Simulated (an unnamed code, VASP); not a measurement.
# AlAs in two plane-wave programs, part 2 of 3

One calculation is typed for both programs; each brings its own data sets and cutoff. How far apart do they land?

VASP 6.6.1 and the unnamed code.

So far: The starting structure; the unnamed code: elastic constants, LDA.

### Step 3. VASP: elastic constants, LDA

Level of this step: LDA; plane waves and PAW (As, Al) (VASP).

The same cell, functional (in two slightly different forms), mesh and smearing now go to VASP, with its own data sets and cutoff.

Lines of VASP's logs that name or quote its potential files are left out.

File INCAR:

```
SYSTEM = AlAs
PREC = Accurate
ENCUT = 700
EDIFF = 1E-08
NELM = 100
ISMEAR = 0
SIGMA = 0.03
LREAL = .FALSE.
ALGO = Normal
GGA = CA
NBANDS = 10
LORBIT = 11
LWAVE = .FALSE.
LCHARG = .FALSE.
KPAR = 4
IBRION = 6
NFREE = 2
POTIM = 0.015
ISIF = 3
NSW = 1
```

File POSCAR:

```
AlAs
1.0
    0.0000000000      2.8190866333      2.8190866333
    2.8190866333      0.0000000000      2.8190866333
    2.8190866333      2.8190866333      0.0000000000
As Al
1 1
Direct
    0.7500000000      0.7500000000      0.7500000000
    0.0000000000      0.0000000000      0.0000000000
```

File KPOINTS:

```
Automatic mesh
0
Gamma
8 8 8
0 0 0
```

PAW data sets: As and Al (LDA family, release 64).

On the command line:

```sh
> mpirun -np 4 vasp_std
```

Numbers of over 12 decimals in the logs are rounded to 6 here.

What it wrote:

```text
[banner, memory and clock lines left out]
running    4 mpi-ranks, on    1 nodes
 distrk:  each k-point on    1 cores,    4 groups
 distr:  one band on    1 cores,    1 groups

 POSCAR found type information on POSCAR AsAl
 POSCAR found :  2 types and       2 ions
 LDA part: xc-table for (Slater(with rela. corr.)+CA(PZ))
 , standard interpolation
 POSCAR, INCAR and KPOINTS ok, starting setup
 FFT: planning ... GRIDC
 FFT: planning ... GRID_SOFT
 FFT: planning ... GRID
 WAVECAR not read
 entering main loop
       N       E                     dE             d eps       ncg     rms          rms(c)
DAV:   1     0.171188343905E+02    0.17119E+02   -0.36443E+03   588   0.781E+02
DAV:   2    -0.957759417843E+01   -0.26696E+02   -0.25725E+02   742   0.101E+02
DAV:   3    -0.108257218646E+02   -0.12481E+01   -0.12462E+01   764   0.225E+01
DAV:   4    -0.108345864972E+02   -0.88646E-02   -0.88642E-02   676   0.212E+00
DAV:   5    -0.108346800135E+02   -0.93516E-04   -0.93515E-04   680   0.224E-01    0.340E+00
DAV:   6    -0.105756985142E+02    0.25898E+00   -0.42695E-01   622   0.253E+00    0.192E+00
DAV:   7    -0.105179399370E+02    0.57759E-01   -0.19372E-01   708   0.180E+00    0.667E-01
DAV:   8    -0.105143703057E+02    0.35696E-02   -0.13648E-02   626   0.576E-01    0.917E-02
DAV:   9    -0.105143327429E+02    0.37563E-04   -0.74065E-04   656   0.150E-01    0.423E-02
DAV:  10    -0.105143448733E+02   -0.12130E-04   -0.35402E-05   650   0.328E-02    0.106E-02
DAV:  11    -0.105143460335E+02   -0.11602E-05   -0.24357E-06   686   0.927E-03    0.605E-03
DAV:  12    -0.105143457042E+02    0.32935E-06   -0.15090E-06   640   0.501E-03    0.136E-03
DAV:  13    -0.105143457060E+02   -0.17941E-08   -0.42240E-08   670   0.138E-03
   1 F= -.10514346E+02 E0= -.10514346E+02  d E =-.173661E-15
[... from here on, the cycles between the ionic steps are left out ...]
   2 F= -.10510760E+02 E0= -.10510760E+02  d E =-.171711E-23
   3 F= -.10510848E+02 E0= -.10510848E+02  d E =-.251402E-23
   8 F= -.10511874E+02 E0= -.10511874E+02  d E =-.204204E-11
   9 F= -.10511874E+02 E0= -.10511874E+02  d E =-.205040E-11
  10 F= -.10511874E+02 E0= -.10511874E+02  d E =-.204752E-11
  11 F= -.10511874E+02 E0= -.10511874E+02  d E =-.205796E-11
  12 F= -.10511874E+02 E0= -.10511874E+02  d E =-.204915E-11
  13 F= -.10511874E+02 E0= -.10511874E+02  d E =-.204962E-11
  14 F= -.10513289E+02 E0= -.10513289E+02  d E =-.900921E-23
  15 F= -.10513289E+02 E0= -.10513289E+02  d E =-.648928E-23
  16 F= -.10513289E+02 E0= -.10513289E+02  d E =-.648493E-23
 Finite differences progress:
  Degree of freedom:   8/  8
  Displacement:        1/  2
  Total:              15/ 16
 bond charge predicted
       N       E                     dE             d eps       ncg     rms          rms(c)
DAV:   1    -0.105131205006E+02    0.16864E-03   -0.58099E-02  1912   0.150E+00    0.806E-02
DAV:   2    -0.105132914992E+02   -0.17100E-03   -0.17209E-03  2236   0.270E-01    0.470E-02
DAV:   3    -0.105132881888E+02    0.33104E-05   -0.42342E-05  2254   0.454E-02    0.136E-02
DAV:   4    -0.105132892178E+02   -0.10291E-05   -0.36840E-06  2230   0.122E-02    0.322E-03
DAV:   5    -0.105132891447E+02    0.73068E-07   -0.39131E-07  2180   0.378E-03    0.853E-04
DAV:   6    -0.105132891472E+02   -0.24190E-08   -0.87506E-08  2214   0.170E-03
  17 F= -.10513289E+02 E0= -.10513289E+02  d E =-.858840E-23
 Finite differences progress:
  Degree of freedom:   8/  8
  Displacement:        2/  2
  Total:              16/ 16
```

Hardware: 4 MPI ranks of AMD EPYC 7R43 (Zen 3), shared host.

OUTCAR, selected parts (step 3):

```text
ion  position               nearest neighbor table
   1  0.750  0.750  0.750-   2 2.44   2 2.44   2 2.44   2 2.44
   2  0.000  0.000  0.000-   1 2.44   1 2.44   1 2.44   1 2.44

  LATTYP: Found a face centered cubic cell.
 ALAT       =     5.6381732666

 Subroutine GETGRP returns: Found 24 space group operations
 (whereof 24 operations were pure point group operations)

The static configuration has the point symmetry T_d .

 Found     29 irreducible k-points:

   k-points           NKPTS =     29   k-points in BZ     NKDIM =     29   number of bands    NBANDS=     10

   dimension x,y,z NGX =    36 NGY =   36 NGZ =   36
   dimension x,y,z NGXF=    72 NGYF=   72 NGZF=   72

   ENCUT  =  700.0 eV  51.45 Ry    7.17 a.u.   8.60  8.60  8.60*2*pi/ulx,y,z

   NELECT =       8.0000    total number of electrons

 k-points in reciprocal lattice and weights: Automatic mesh
   0.00000000  0.00000000  0.00000000       0.002
   0.12500000  0.00000000  0.00000000       0.016
   0.25000000  0.00000000  0.00000000       0.016
   0.37500000  0.00000000  0.00000000       0.016
   0.50000000  0.00000000  0.00000000       0.008
   0.12500000  0.12500000  0.00000000       0.012
   0.25000000  0.12500000  0.00000000       0.047
   0.37500000  0.12500000  0.00000000       0.047
   0.50000000  0.12500000  0.00000000       0.047
[...]
-0.37500000  0.50000000  0.12500000       0.023
  -0.25000000  0.50000000  0.25000000       0.012

 average (electrostatic) potential at core
       1 -52.8961       2 -74.2586

 E-fermi :   4.1236

 k-point     1 :       0.0000    0.0000    0.0000
  band No.  band energies     occupation
      1      -8.0759      2.00000
      2       3.8440      2.00000
      3       3.8863      2.00000
      4       3.9273      2.00000
      5       5.8643      0.00000
      6       8.1329      0.00000
      7       8.1518      0.00000
      8       8.1721      0.00000
      9      12.5795      0.00000
    ...

 k-point     2 :       0.1250    0.0000    0.0000
  band No.  band energies     occupation
      1      -7.9206      2.00000
      2       2.4081      2.00000
      3       3.7079      2.00000
      4       3.7618      2.00000
      5       6.6302      0.00000
      6       8.4176      0.00000
      7       8.4490      0.00000
      8       8.5491      0.00000
      9      12.2969      0.00000
    ...

 k-point     3 :       0.2500    0.0000    0.0000
  band No.  band energies     occupation
      1      -7.4890      2.00000
      2       0.4288      2.00000
      3       3.3842      2.00000
      4       3.4375      2.00000
      5       6.4470      0.00000
      6       8.7539      0.00000
      7       8.8115      0.00000
      8      10.2787      0.00000
      9      12.1628      0.00000
    ...

  Total       -0.0048262     -0.0020266     -0.0020266      0.0000000      0.1210325      0.0000000
  in kB       -0.1725693     -0.0724650     -0.0724650      0.0000000      4.3277010      0.0000000
  external PRESSURE =      -0.1058331 kB  Pullay stress =       0.0000000 kB

  energy-cutoff  :      700.00
  volume of cell :       44.81
      direct lattice vectors                 reciprocal lattice vectors
     0.000000000  2.819086633  2.819086633    -0.177362410  0.177362410  0.177362410
     2.819086633  0.000000000  2.819086633     0.177362410 -0.177362410  0.177362410
     2.819086633  2.819086633  0.000000000     0.177362410  0.177362410 -0.177362410

 POSITION                                       TOTAL-FORCE (eV/Angst)
 -----------------------------------------------------------------------------------
      4.22863      4.22863      4.22863        -0.140812      0.000000      0.000000
     -0.01500      0.00000      0.00000         0.140812      0.000000      0.000000
 -----------------------------------------------------------------------------------
    total drift:                                0.000042      0.000000     -0.000000

  FREE ENERGIE OF THE ION-ELECTRON SYSTEM (eV)
  ---------------------------------------------------
  free  energy   TOTEN  =       -10.5132891472 eV

  energy  without entropy=      -10.5132891472  energy(sigma->0) =      -10.51328915

  SYMMETRIZED ELASTIC MODULI (kBar)
 Direction    XX          YY          ZZ          XY          YZ          ZX
 --------------------------------------------------------------------------------
 XX        1125.0987    572.1751    572.1751     -0.0000     -0.0000     -0.0000
 YY         572.1751   1125.0987    572.1751     -0.0000      0.0000      0.0000
 ZZ         572.1751    572.1751   1125.0987     -0.0000      0.0000     -0.0000
 XY          -0.0000     -0.0000     -0.0000    785.8836      0.0000      0.0000
 YZ          -0.0000      0.0000      0.0000      0.0000    785.8836      0.0000
 ZX          -0.0000      0.0000     -0.0000      0.0000      0.0000    785.8836
 --------------------------------------------------------------------------------

 Eigenvectors and eigenvalues of the dynamical matrix
 ----------------------------------------------------

   1 f  =   10.755654 THz    67.579766 2PiTHz  358.769993 cm-1    44.481790 meV
             X         Y         Z           dx          dy          dz
      4.228630  4.228630  4.228630     0.000000    0.514585    0.000000
      0.000000  0.000000  0.000000     0.000000   -0.857439    0.000000

   2 f  =   10.755654 THz    67.579766 2PiTHz  358.769993 cm-1    44.481790 meV
             X         Y         Z           dx          dy          dz
      4.228630  4.228630  4.228630    -0.514585    0.000000    0.000000
      0.000000  0.000000  0.000000     0.857439    0.000000    0.000000

   3 f  =   10.755654 THz    67.579766 2PiTHz  358.769993 cm-1    44.481790 meV
             X         Y         Z           dx          dy          dz
      4.228630  4.228630  4.228630     0.000000    0.000000   -0.514585
      0.000000  0.000000  0.000000     0.000000    0.000000    0.857439

   4 f/i=    0.000324 THz     0.002039 2PiTHz    0.010824 cm-1     0.001342 meV
             X         Y         Z           dx          dy          dz
      4.228630  4.228630  4.228630     0.857439    0.000000    0.000000
      0.000000  0.000000  0.000000     0.514585    0.000000    0.000000

   5 f/i=    0.000324 THz     0.002039 2PiTHz    0.010824 cm-1     0.001342 meV
             X         Y         Z           dx          dy          dz
      4.228630  4.228630  4.228630     0.000000   -0.857439    0.000000
      0.000000  0.000000  0.000000     0.000000   -0.514585    0.000000

   6 f/i=    0.000324 THz     0.002039 2PiTHz    0.010824 cm-1     0.001342 meV
             X         Y         Z           dx          dy          dz
      4.228630  4.228630  4.228630     0.000000    0.000000    0.857439
      0.000000  0.000000  0.000000     0.000000    0.000000    0.514585

 ELASTIC MODULI CONTR FROM IONIC RELAXATION (kBar)
 Direction    XX          YY          ZZ          XY          YZ          ZX
 --------------------------------------------------------------------------------
 XX          -0.0000     -0.0000     -0.0000     -0.0000     -0.0000     -0.0000
 YY          -0.0000     -0.0000     -0.0000     -0.0000     -0.0000      0.0000
 ZZ          -0.0000     -0.0000     -0.0000     -0.0000     -0.0000     -0.0000
 XY          -0.0000     -0.0000     -0.0000   -248.8560     -0.0000      0.0000
 YZ          -0.0000     -0.0000     -0.0000     -0.0000   -248.8560      0.0000
 ZX          -0.0000      0.0000     -0.0000      0.0000      0.0000   -248.8560
 --------------------------------------------------------------------------------

 TOTAL ELASTIC MODULI (kBar)
 Direction    XX          YY          ZZ          XY          YZ          ZX
 --------------------------------------------------------------------------------
 XX        1125.0987    572.1751    572.1751     -0.0000     -0.0000     -0.0000
 YY         572.1751   1125.0987    572.1751     -0.0000     -0.0000      0.0000
 ZZ         572.1751    572.1751   1125.0987     -0.0000     -0.0000     -0.0000
 XY          -0.0000     -0.0000     -0.0000    537.0276     -0.0000      0.0000
 YZ          -0.0000     -0.0000     -0.0000     -0.0000    537.0276      0.0000
 ZX          -0.0000      0.0000     -0.0000      0.0000      0.0000    537.0276
 --------------------------------------------------------------------------------

 total charge
# of ion       s       p       d       tot
------------------------------------------
    1        1.202   1.699   0.025   2.925
    2        0.412   0.379   0.000   0.791
--------------------------------------------------
tot          1.614   2.078   0.025   3.716

[... 3 further parts left out ...]
```

CONTCAR:

```
AlAs
   1.00000000000000
     0.0000000000000000    2.8190866333000000    2.8190866333000000
     2.8190866333000000    0.0000000000000000    2.8190866333000000
     2.8190866333000000    2.8190866333000000    0.0000000000000000
  As              Al
     1     1
Direct
     0.7500000000000000    0.7500000000000000    0.7500000000000000
     0.0026604361538264   -0.0026604361538264   -0.0026604361538264
```

### Step 4. Differences

Known differences besides the PAW data sets themselves: the two LDA forms differ slightly; the data sets hold 18 valence electrons in the unnamed code (default PAW (the set named soft_2) files) and 8 in VASP; the cutoff is 420 eV in the unnamed code and 700 eV in VASP; the unnamed code makes its cores anew for this functional, VASP keeps those of its LDA data sets. Total energies have different zeros and are not compared.

Compared:

```csv
quantity,unnamed code,VASP,difference
C11 (GPa),111.2,112.5,-1.14 %
C22 (GPa),111.2,112.5,-1.14 %
C33 (GPa),111.2,112.5,-1.14 %
C12 (GPa),55.5,57.2,-3.08 %
C13 (GPa),55.5,57.2,-3.08 %
C23 (GPa),55.5,57.2,-3.08 %
C44 (GPa),53.7,53.7,-0.07 %
C55 (GPa),53.7,53.7,-0.07 %
C66 (GPa),53.7,53.7,-0.07 %
```

(Part 2 of 3 ends here.)

[Lines on the potential files, build, host, timing and source positions are cut from VASP's logs without a mark.]

[Logs are printed without paths, hosts, clocks, repeated set-up lines and the standing remarks that a program may print on its own settings, such as how far it seeks lower states.]

[Hosts, paths, dates, database ids (printed as entryN), source tags and the programs' standing remarks are cut or masked in the printed files.]
